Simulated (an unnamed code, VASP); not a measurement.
# Cross-check of MnAs between VASP and the unnamed code, part 2 of 2

Wanted: the spread between two codes on one cell, functional and k mesh. The cell is taken from a series of VASP runs on this material, whose earlier steps may have relaxed, scaled or displaced it; both programs get it as it stands.

VASP 6.6.1 and the unnamed code.

So far: The starting structure; VASP: relaxation of cell and atoms, PBE.

### Step 3. The unnamed code: relaxation of cell and atoms, PBE

Level of this step: the unnamed code beside VASP: Kohn-Sham DFT, plane waves, PBE (unnamed code).

The unnamed code runs on its default PAW (the set named soft_2) files.

The same cell, functional, mesh and smearing now go to the unnamed code, which takes its cutoff from its data sets.

input.yaml

```yaml
crystal:
  lattice:
    - [3.6474033398, 0.0, 0.0]
    - [-1.8237016699, 3.1587439501, 0.0]
    - [0.0, 0.0, 5.5023339341]
  atoms:
    - { symbol: As, position: [0.3333333333, 0.6666666667, 0.25] }
    - { symbol: As, position: [0.6666666667, 0.3333333333, 0.75] }
    - { symbol: Mn, position: [0.0, 0.0, 0.5], spin: 4.0 }
    - { symbol: Mn, position: [0.0, 0.0, 0.0], spin: 4.0 }
hamiltonian:
  xc: pbe
  pseudopotentials: { kind: paw }
magnetization:
  spin_polarized: true
kpoints:
  mp_grid: { grid: [12, 12, 6] }
scf:
  occupations: { method: methfessel_paxton, width: 0.15 }
relax:
  f_tol: 0.01
  max_steps: 60
  cell: { stress_tol: 0.05 }
output:
  forces: true
  stress: true
```

Launch:

```console
$ dft run input.yaml --threads 4 --pin off --max-ram 9216MiB --backend cpu --events-out ev --progress --plain --runs-dir out
```

Numbers of over 12 decimals in the logs are rounded to 6 here.

What it wrote:

```text
Engine: dft, aarch64-unknown-linux-gnu
Pseudopotentials: kind: paw
Pseudopotential: As, paw, valence charge 15, recommended cutoff 420 eV (normal), As.paw
Pseudopotential: Mn, paw, valence charge 15, recommended cutoff 420 eV (normal), Mn.paw
Functional definition: PBE
  parameter kappa = 0.804
  parameter beta = 0.066725
  exchange = pbe_x(kappa = kappa, mu = beta*pi^2/3)
  correlation = pbe_c(beta = beta)
Crystal: 4 atoms, lattice volume = 63.394 Å³
Basis set: ecut = 420 eV, 1195 PW (Γ), exchange–correlation on 50×50×80 points (8 copies of the dense FFT grid, shifted against one another)
Bands: 41, of which v1, the nominal top of the filled ones, is band 30 counted from 1 (29 counted from 0)
Symmetry: 24 space group operations
Space group: P63/mmc (ITA 194), of the structure as read, at distance tolerance 4.0e-5 Å
Magnetic group: BNS 194.263 (UNI 1493), of the structure as read, at distance tolerance 4.0e-5 Å
k-points: 76 of 864
Non-local potential: As, projectors of the file, l = 0: 2, l = 1: 2, l = 2: 3, l = 3: 1
Non-local potential: Mn, projectors of the file, l = 0: 3, l = 1: 2, l = 2: 3, l = 3: 1
PAW form: soft (Blöchl's): semilocal exchange-correlation on the pseudo side does not see the compensation charge
PAW one-centre angular grid: As, 590 points (default); XC on 64 Gauss nodes
PAW one-centre angular grid: Mn, 590 points (default); XC on 64 Gauss nodes
Initial density: superposition of atomic densities (chi_scale 0.1, normalization cell)
Starting moments: Σ|m| = 8 μB on 2 of 4 sites
Initial wavefunctions: pseudopotential atomic-orbital guess
Functional: x = pbe(κ = 0.804, μ = 0.219515), c = pbe(β = 0.066725)
iter 1 solved again at ethr=1.00e-3 eV; its pass at ethr=3.10e-3 eV (dr2=6.02e-1 eV) is discarded
SCF iter   1: F=—  HF=-17509.413794 eV  |F-HF|=—  |Δ(HF+E_count)|=         —  Δρ=2.85e-2 (↑2.85e-2 ↓2.06e-2)  dr2=6.07e-1  dr2_m=1.99e-1  M=6.861 μB ∫|m|=7.454 μB  β_m=0.30  ethr=1.00e-3  ⟨swp⟩=1.0  Hψ=28053  notcnv=0
Mixer restart at iter 1: flushing history
preconditioner: auto → Kerker (q_TF=auto, 2.703 Å⁻¹)  [metal: Δε(μ)=0.031 eV  Ē_g=8.970 eV  σ=0.150 eV  W_gap=0.12  n_scr=22 (ndim 8)  ℏωp=22.8 eV  f_vac=0.000  D(μ)=1.88/eV (n_scr^D=22)]
spin=Collinear: Kerker preconditioning applied to the charge; magnetization (m = ρ↑ − ρ↓) channel mixes plain (no charge-response kernel on spin).
SCF iter   2: F=—  HF=-17509.531303 eV  |F-HF|=—  |Δ(HF+E_count)|=   1.18e-1  Δρ=1.93e-2 (↑1.54e-2 ↓1.93e-2)  dr2=2.53e-1  dr2_m=1.11e-1  M=6.741 μB ∫|m|=7.396 μB  β_m=0.49  ethr=1.00e-3  ⟨swp⟩=2.0  Hψ=7878  notcnv=0
SCF iter   3: F=—  HF=-17509.903631 eV  |F-HF|=—  |Δ(HF+E_count)|=         —  Δρ=3.54e-2 (↑3.54e-2 ↓2.56e-2)  dr2=1.80e-1  dr2_m=5.01e-1  M=6.035 μB ∫|m|=6.709 μB  β_m=1.00  ethr=4.21e-4  ⟨swp⟩=2.0  Hψ=8080  notcnv=0  defer=67
Mixer restart at iter 3: flushing history
SCF iter   4: F=—  HF=-17510.819128 eV  |F-HF|=—  |Δ(HF+E_count)|=   9.15e-1  Δρ=2.41e-2 (↑2.41e-2 ↓2.31e-2)  dr2=1.40e0  dr2_m=2.56e-3  M=5.848 μB ∫|m|=6.632 μB  β_m=0.49  ethr=8.33e-5  ⟨swp⟩=2.2  Hψ=12665  notcnv=1  defer=204
SCF iter   5: F=—  HF=-17510.898383 eV  |F-HF|=—  |Δ(HF+E_count)|=   7.93e-2  Δρ=1.32e-2 (↑1.12e-2 ↓1.32e-2)  dr2=1.26e-1  dr2_m=7.17e-2  M=5.653 μB ∫|m|=6.377 μB  β_m=0.51  ethr=8.33e-5  ⟨swp⟩=3.0  Hψ=13835  notcnv=0  defer=513
SCF iter   6: F=—  HF=-17510.881486 eV  |F-HF|=—  |Δ(HF+E_count)|=   1.69e-2  Δρ=9.49e-3 (↑5.06e-3 ↓9.49e-3)  dr2=1.02e-1  dr2_m=2.25e-2  M=5.630 μB ∫|m|=6.349 μB  β_m=0.75  ethr=8.33e-5  ⟨swp⟩=2.3  Hψ=9118  notcnv=0  defer=508
SCF iter   7: F=—  HF=-17510.843276 eV  |F-HF|=—  |Δ(HF+E_count)|=   3.82e-2  Δρ=3.73e-3 (↑3.73e-3 ↓3.45e-3)  dr2=2.27e-2  dr2_m=6.89e-5  M=5.554 μB ∫|m|=6.233 μB  β_m=0.88  ethr=8.33e-5  ⟨swp⟩=2.0  Hψ=9191  notcnv=0  defer=537
SCF iter   8: F=—  HF=-17510.859576 eV  |F-HF|=—  |Δ(HF+E_count)|=   1.63e-2  Δρ=5.02e-4 (↑5.02e-4 ↓4.40e-4)  dr2=7.50e-4  dr2_m=1.36e-5  M=5.603 μB ∫|m|=6.295 μB  β_m=0.83  ethr=3.78e-5  ⟨swp⟩=2.7  Hψ=12459  notcnv=0  defer=530
SCF iter   9: F=—  HF=-17510.859559 eV  |F-HF|=—  |Δ(HF+E_count)|=   1.70e-5  Δρ=6.46e-4 (↑6.46e-4 ↓3.02e-4)  dr2=6.18e-4  dr2_m=2.69e-5  M=5.612 μB ∫|m|=6.306 μB  β_m=0.90  ethr=1.25e-6  ⟨swp⟩=2.0  Hψ=9945  notcnv=0  defer=530
SCF iter  10: F=—  HF=-17510.845870 eV  |F-HF|=—  |Δ(HF+E_count)|=         —  Δρ=3.74e-4 (↑3.74e-4 ↓2.34e-4)  dr2=1.10e-4  dr2_m=1.41e-5  M=5.595 μB ∫|m|=6.297 μB  β_m=0.90  ethr=1.03e-6  ⟨swp⟩=2.5  Hψ=9306  notcnv=0  defer=530
Mixer restart at iter 10: flushing history
iteration 10: the input's own smearing fills from here on; a Gaussian of 0.15 eV has filled iterations ahead of it
SCF iter  11: F=—  HF=-17510.845893 eV  |F-HF|=—  |Δ(HF+E_count)|=   2.35e-5  S|Δr|=    0.00e0  Δρ=2.58e-4 (↑2.29e-4 ↓2.58e-4)  dr2=1.24e-4  dr2_m=1.47e-6  M=5.592 μB ∫|m|=6.296 μB  β_m=0.75  ethr=1.84e-7  ⟨swp⟩=2.0  Hψ=9954  notcnv=0  defer=530
SCF iter  12: F=—  HF=-17510.845882 eV  |F-HF|=—  |Δ(HF+E_count)|=   1.17e-5  S|Δr|=    0.00e0  Δρ=1.97e-4 (↑1.97e-4 ↓9.44e-5)  dr2=4.16e-5  dr2_m=2.29e-6  M=5.592 μB ∫|m|=6.296 μB  β_m=0.67  ethr=1.84e-7  ⟨swp⟩=2.0  Hψ=10006  notcnv=0  defer=530
SCF iter  13: F=—  HF=-17510.845878 eV  |F-HF|=—  |Δ(HF+E_count)|=   3.05e-6  S|Δr|=    0.00e0  Δρ=6.74e-5 (↑6.74e-5 ↓2.90e-5)  dr2=3.32e-6  dr2_m=5.73e-7  M=5.592 μB ∫|m|=6.296 μB  β_m=0.79  ethr=6.94e-8  ⟨swp⟩=1.9  Hψ=6253  notcnv=0  defer=530
SCF iter  14: F=—  HF=-17510.845879 eV  |F-HF|=—  |Δ(HF+E_count)|=   5.98e-7  S|Δr|=    0.00e0  Δρ=1.44e-5 (↑1.44e-5 ↓1.26e-5)  dr2=3.66e-7  dr2_m=3.76e-8  M=5.591 μB ∫|m|=6.295 μB  β_m=0.73  ethr=5.53e-9  ⟨swp⟩=2.0  Hψ=9023  notcnv=0  defer=530
SCF iter  15: F=-17510.845879 eV  HF=-17510.845879 eV  |F-HF|=2.75e-8  |Δ(HF+E_count)|=   8.68e-8  S|Δr|=    0.00e0  Δρ=5.33e-6 (↑5.33e-6 ↓4.08e-6)  dr2=6.18e-8  dr2_m=1.78e-9  M=5.591 μB ∫|m|=6.295 μB  ethr=1.67e-10  ⟨swp⟩=2.7  Hψ=20975  notcnv=0
SCF 1 converged in 15 iterations: F = -17510.845879 eV  dr2 = 6.18e-8
  greatest PAW one-centre occupation: 1.001 electrons in one spin orbital (limit 2), on the Mn atom at site 2 (counted from 0), in its partial waves of l = 1
relax step   1: F+E_penalty+E_count = -17510.84587921 eV  Δ(F+E_penalty+E_count) = +0.000e0 eV  max|allowed force component| = 2.747e-17 eV/Å  Δτ_max = 0.0000 Å  P = -0.084 GPa  Ω = 63.394 Å³  (15 SCF iters, dr2 threshold 1.00e-7 eV, accepted)
[...]
relax step   2: F+E_penalty+E_count = -17510.84590323 eV  Δ(F+E_penalty+E_count) = -2.403e-5 eV  max|allowed force component| = 4.626e-18 eV/Å  Δτ_max = 0.0000 Å  P = -0.028 GPa  Ω = 63.355 Å³  energy of the carried Pulay correction = +1.024e-5 eV  (5 SCF iters, dr2 threshold 2.14e-8 eV, accepted)
[...]
relax step   3: F+E_penalty+E_count = -17510.84589314 eV  Δ(F+E_penalty+E_count) = +1.009e-5 eV  max|allowed force component| = 1.359e-17 eV/Å  Δτ_max = 0.0000 Å  P = -0.028 GPa  Ω = 63.355 Å³  stress off target by 2.94e-2 GPa  SCF on the basis re-selected at this cell (its energy is not comparable with the rows above)  (5 SCF iters)
basis re-selected at this cell: Δ(F+E_penalty+E_count) = +1.009e-5 eV, ΔP = -0.000 GPa vs the last step (what re-selecting the basis moved, of the pressure what is left beyond the Pulay correction that the steps carried, after the strain that the cell walked since its last selection, with what the two solves' SCF thresholds leave and, on support functions, any second-order correction that the steps lacked; it is no m [...]
SCF converged after 5 iterations
Stability not checked: this state was not tested for a lower state beside it, because cold or Methfessel-Paxton smearing, or corrected tetrahedra, fill the levels in a way that the test cannot read (fill_not_monotonic; see scf.lower_state_search)
Magnetization: 5.5877 μB (32.7938 up, 27.2062 down)
Absolute magnetization: 6.2854 μB (∫|ρ↑−ρ↓|, with the PAW one-centre terms)
Spin contamination: 0.1960 ħ² per cell (⟨S²⟩ above its minimum at these occupations)
Per-site moments (μB) at R_I (Å): [(-0.109733, 1.037354), (-0.109733, 1.037354), (2.805301, 1.037354), (2.805301, 1.037354)]
Free energy (F): -17510.845893 eV
Harris-Foulkes:  -17510.845893 eV  (|F-HF|=3.64e-12)
Internal energy: -17510.847977 eV  (E = F + TS)
E sigma→0 (E₀):  -17510.846414 eV
Entropy (-TS):   0.002083 eV (0.521 meV/atom)
Fermi energy:    14.449968 eV
--- Per-component energies (eV) ---
  E_band       = -849.350119
  E_kinetic    = 818.531335
  E_local      = -6878.095985  (includes V_loc(G=0)·N_el)
  E_nonlocal   = -849.862173
  E_hartree    = 3327.218944
  E_xc         = -386.261534
  E_vxc        = -450.379981  (∫ρ·V_xc dr)
  E_paw        = -6277.170753  (= ΣΔE_a)
  E_vpaw       = -143.980993  (= ΣTr[D̂ρ^β])
  E_aug_tail   = -0.000004  (compensation charges beyond the density's cutoff)
  E_ewald      = -7265.207807
  E_smearing   = 0.002083  (= −TS)
  E_closure    = -0.000000  (closes the sum)
  Σ components = -17510.845893   (vs F -17510.845893, Δ=0.00e0)
--- Forces (eV/Å), atoms counted from 1 ---
  atom   1  As     0.00000000    -0.00000000     0.00000000
  atom   2  As     0.00000000     0.00000000     0.00000000
  atom   3  Mn    -0.00000000    -0.00000000     0.00000000
  atom   4  Mn     0.00000000     0.00000000     0.00000000
  max |Σ_I F_I| component: 6.94e-18 eV/Å
--- Stress (GPa, compression-positive) ---
       -0.029436      -0.000000       0.000000
       -0.000000      -0.029436       0.000000
        0.000000       0.000000      -0.026507
  P = ⅓ Tr σ = -0.0285 GPa (-0.285 kbar)
--- Relaxed structure (2 steps of the walk, 2 accepted, 1 SCFs on fresh bases) ---
  F+E_penalty+E_count = -17510.84589314 eV   max|allowed force component| = 1.359e-17 eV/Å   (the final SCF, on the basis selected at the relaxed cell)
  cell:  # Å, volume = 63.3548 Å³
    - [3.646771, 0.0, 0.0]
    - [-1.823386, 3.158196, 0.0]
    - [0.0, 0.0, 5.500881]
  atoms:
    - { symbol: As, position: [0.333333, 0.666667, 0.25] }
    - { symbol: As, position: [0.666667, 0.333333, 0.75] }
    - { symbol: Mn, position: [0, 0, 0.5] }
    - { symbol: Mn, position: [0, 0, 0] }
```

The job ended after 28 s (4 threads of Arm Neoverse N1, shared host; peak memory 0.6 GiB).

### Step 4. Differences

Known differences besides the potentials themselves: both relaxations stop at a tolerance, which leaves soft axes loose, and VASP keeps its plane-wave basis; the data sets hold 60 valence electrons in the unnamed code (default PAW (the set named soft_2) files) and 36 in VASP; the cutoff is 420 eV in the unnamed code and 450 eV in VASP; the unnamed code adds a Pulay correction to the stress that steers its cell, VASP none; site moments are counted in spheres of each program's own size. Total energies have different zeros and are not compared.

Compared:

```tsv
quantity	unnamed code	VASP	difference
volume (Å³)	63.35	63.25	+0.17 %
edge a after relaxation, in the typed setting (Å)	3.647	3.645	+0.06 %
edge c after relaxation, in the typed setting (Å)	5.501	5.498	+0.05 %
total moment (μB)	5.59	5.57	+0.01
moment on Mn3 (μB)	2.81	2.86	-0.06
moment on Mn4 (μB)	2.81	2.86	-0.06
moment on As1 (μB)	-0.11	-0.12	+0.01
moment on As2 (μB)	-0.11	-0.12	+0.01
```

The walks stopped with -0.03 GPa left in the unnamed code and 0.00 GPa in VASP; each walk ends within a tolerance, so the volume difference is uncertain by about these residues over the bulk modulus, most in soft cells.

### Step 5. VASP: relaxation of cell and atoms, PBE with D3(BJ)

The relaxed volume is the usual yardstick between codes: its relative difference is about their pressure difference at one cell divided by the bulk modulus. The cell compared in this pair holds 60.76 Å³, against 63.39 Å³ for the pair before.

INCAR

```
SYSTEM = MnAs
PREC = Accurate
ENCUT = 450
EDIFF = 1E-06
NELM = 100
ISMEAR = 1
SIGMA = 0.15
LREAL = .FALSE.
ALGO = Normal
GGA = PE
IVDW = 12
NBANDS = 31
ISPIN = 2
MAGMOM = 0 0 4 4
LASPH = .TRUE.
LMAXMIX = 4
LORBIT = 11
LWAVE = .FALSE.
LCHARG = .FALSE.
KPAR = 8
IBRION = 2
NSW = 50
ISIF = 3
EDIFFG = -0.006
```

POSCAR

```
MnAs
1.0
    3.5951568611      0.0000000000      0.0000000000
   -1.7975784306      3.1134971723      0.0000000000
    0.0000000000      0.0000000000      5.4279533670
As Mn
2 2
Direct
    0.3333333333      0.6666666667      0.2500000000
    0.6666666667      0.3333333333      0.7500000000
    0.0000000000      0.0000000000      0.5000000000
    0.0000000000      0.0000000000      0.0000000000
```

KPOINTS

```
Automatic mesh
0
Gamma
12 12 6
0 0 0
```

The projector-augmented-wave data sets are As and Mn_pv (PBE family, release 64).

Launch:

```console
$ mpirun -np 8 vasp_std
```

What it wrote:

```text
[banner, memory and clock lines left out]
running    8 mpi-ranks, on    1 nodes
[...]
[... a notice as in an earlier step ...]

 LDA part: xc-table for (Slater+PW92), standard interpolation
 POSCAR, INCAR and KPOINTS ok, starting setup
[...]
entering main loop
       N       E                     dE             d eps       ncg     rms          rms(c)
DAV:   1     0.338026162302E+03    0.33803E+03   -0.17886E+04  9856   0.117E+03
DAV:   2    -0.111395755745E+02   -0.34917E+03   -0.33145E+03  9697   0.358E+02
DAV:   3    -0.301134482660E+02   -0.18974E+02   -0.18608E+02 11071   0.918E+01
DAV:   4    -0.303914093848E+02   -0.27796E+00   -0.27766E+00 10229   0.112E+01
[...]
DAV:  13    -0.282374581820E+02   -0.28075E-05   -0.29852E-05 10313   0.364E-02    0.182E-02
DAV:  14    -0.282374595872E+02   -0.14053E-05   -0.36365E-06 10421   0.139E-02    0.493E-03
DAV:  15    -0.282374593301E+02    0.25714E-06   -0.76137E-07  6178   0.540E-03
   1 F= -.29898341E+02 E0= -.29898924E+02  d E =-.298983E+02  mag=     5.3449
[... from here on, the cycles between the ionic steps are left out ...]
   2 F= -.29898500E+02 E0= -.29898911E+02  d E =-.158843E-03  mag=     5.3099
   3 F= -.29898513E+02 E0= -.29898966E+02  d E =-.171756E-03  mag=     5.3183
   4 F= -.29898514E+02 E0= -.29898964E+02  d E =-.172745E-03  mag=     5.3179
   5 F= -.29898510E+02 E0= -.29898941E+02  d E =-.169603E-03  mag=     5.3140
   6 F= -.29898513E+02 E0= -.29898957E+02  d E =-.172337E-03  mag=     5.3171
   7 F= -.29898513E+02 E0= -.29898961E+02  d E =-.172295E-03  mag=     5.3175
   8 F= -.29898520E+02 E0= -.29898995E+02  d E =-.655536E-05  mag=     5.3219
   9 F= -.29898522E+02 E0= -.29898986E+02  d E =-.846492E-05  mag=     5.3204
  10 F= -.29898521E+02 E0= -.29898993E+02  d E =-.778603E-05  mag=     5.3218
  11 F= -.29898521E+02 E0= -.29898996E+02  d E =-.751035E-05  mag=     5.3223
  12 F= -.29898529E+02 E0= -.29898999E+02  d E =-.841956E-05  mag=     5.3203
  13 F= -.29898538E+02 E0= -.29898995E+02  d E =-.173007E-04  mag=     5.3150
[...]
reached required accuracy - stopping structural energy minimisation
```

OUTCAR, selected parts (step 5):

```text
 Edisp (eV)   -1.66519

 Edisp (eV)   -1.66555

  Total      -0.01522    -0.01522    -0.02062     0.00000     0.00000    -0.00000
  in kB      -0.40237    -0.40237    -0.54518     0.00000     0.00000    -0.00000
  external pressure =       -0.45 kB  Pullay stress =        0.00 kB

 POSITION                                       TOTAL-FORCE (eV/Angst)
 -----------------------------------------------------------------------------------
     -0.00000      2.07555      1.35344        -0.000000      0.000000      0.000000
      1.79748      1.03777      4.06031         0.000000     -0.000000      0.000000
      0.00000     -0.00000      2.70687         0.000000      0.000000      0.000000
      3.59495      0.00000     -0.00000         0.000000     -0.000000      0.000000
 -----------------------------------------------------------------------------------
    total drift:                               -0.000000      0.000000     -0.000000

  FREE ENERGIE OF THE ION-ELECTRON SYSTEM (eV)
  ---------------------------------------------------
  free  energy   TOTEN  =       -29.8985379796 eV

  energy  without entropy=      -29.8999089171  energy(sigma->0) =      -29.89899496

 magnetization (x)
# of ion       s       p       d       tot
------------------------------------------
    1       -0.002  -0.109   0.007  -0.103
    2       -0.002  -0.109   0.007  -0.103
    3        0.030   0.025   2.660   2.715
    4        0.030   0.025   2.660   2.715
--------------------------------------------------
tot          0.056  -0.167   5.334   5.223

[... 2 parts as in an earlier step ...]

[... 2 further parts left out ...]
[key lines of the parts left out:]
E-fermi :   8.0015
```

### Step 6. The unnamed code: relaxation of cell and atoms, PBE with D3(BJ)

The same cell, functional, mesh and smearing now go to the unnamed code, which takes its cutoff from its data sets.

The cell is taken from a series of VASP runs on this material, whose earlier steps may have relaxed, scaled or displaced it; both programs get it as it stands.

input.yaml, as its differences from that of step 3:

```diff
@@ -2,5 +2,5 @@
   lattice:
-    - [3.6474033398, 0.0, 0.0]
-    - [-1.8237016699, 3.1587439501, 0.0]
-    - [0.0, 0.0, 5.5023339341]
+    - [3.5951568611, 0.0, 0.0]
+    - [-1.7975784306, 3.1134971723, 0.0]
+    - [0.0, 0.0, 5.427953367]
   atoms:
@@ -13,2 +13,3 @@
   pseudopotentials: { kind: paw }
+  dispersion: d3bj
 magnetization:
```

Launch:

```console
$ dft run input.yaml --threads 4 --pin off --max-ram 9216MiB --backend cpu --events-out ev --progress --plain --runs-dir out
```

What it wrote:

```text
[...]
Crystal: 4 atoms, lattice volume = 60.758 Å³
Basis set: ecut = 420 eV, 1147 PW (Γ), exchange–correlation on 50×50×80 points (8 copies of the dense FFT grid, shifted against one another)
Bands: 41, of which v1, the nominal top of the filled ones, is band 30 counted from 1 (29 counted from 0)
Symmetry: 24 space group operations
[...]
--- Relaxed structure (3 steps of the walk, 3 accepted, 1 SCFs on fresh bases) ---
[...]
cell:  # Å, volume = 60.6386 Å³
    - [3.596653, 2.887947528611735e-11, 0.0]
    - [-1.798326, 3.114793, 0.0]
    - [0.0, 0.0, 5.412799]
  atoms:
    - { symbol: As, position: [0.333333, 0.666667, 0.25] }
    - { symbol: As, position: [0.666667, 0.333333, 0.75] }
    - { symbol: Mn, position: [0, 0, 0.5] }
    - { symbol: Mn, position: [0, 0, 0] }
[key lines of the parts left out:]
SCF converged after 6 iterations
Magnetization: 5.3261 μB (32.6631 up, 27.3369 down)
Free energy (F): -17512.473565 eV
Fermi energy:    15.225172 eV
P = ⅓ Tr σ = -0.0052 GPa (-0.052 kbar)
```

Wall time 35 s (4 threads); peak memory 0.6 GiB.

### Step 7. Side by side

The two programs side by side:

```tsv
quantity	unnamed code	VASP	difference
volume (Å³)	60.64	60.59	+0.08 %
edge a after relaxation, in the typed setting (Å)	3.597	3.595	+0.05 %
edge c after relaxation, in the typed setting (Å)	5.413	5.414	-0.02 %
total moment (μB)	5.33	5.32	+0.01
moment on Mn3 (μB)	2.65	2.71	-0.07
moment on Mn4 (μB)	2.65	2.71	-0.07
moment on As1 (μB)	-0.09	-0.10	+0.01
moment on As2 (μB)	-0.09	-0.10	+0.01
```

The walks stopped with -0.01 GPa left in the unnamed code and -0.04 GPa in VASP; each walk ends within a tolerance, so the volume difference is uncertain by about these residues over the bulk modulus, most in soft cells.

### Step 8. Outcome

```
difference in volume (relaxation of cell and atoms, PBE)             : 0.17 %
difference in volume (relaxation of cell and atoms, PBE with D3(BJ)) : 0.077 %
```

What this shows: The difference in volume is 0.17 % (relaxation of cell and atoms, PBE), within the 1.2 % picked in this series as the mark of a large difference, as far as the stopping tolerances let one tell. How closely two codes agree says nothing of how well the functional describes the real material.

[Lines on the potential files, build, host, timing and source positions are cut from VASP's logs without a mark.]

[Logs are printed without paths, hosts, clocks, repeated set-up lines and the standing remarks that a program may print on its own settings, such as how far it seeks lower states.]

[Hosts, paths, dates, database ids (printed as entryN), source tags and the programs' standing remarks are cut or masked in the printed files.]
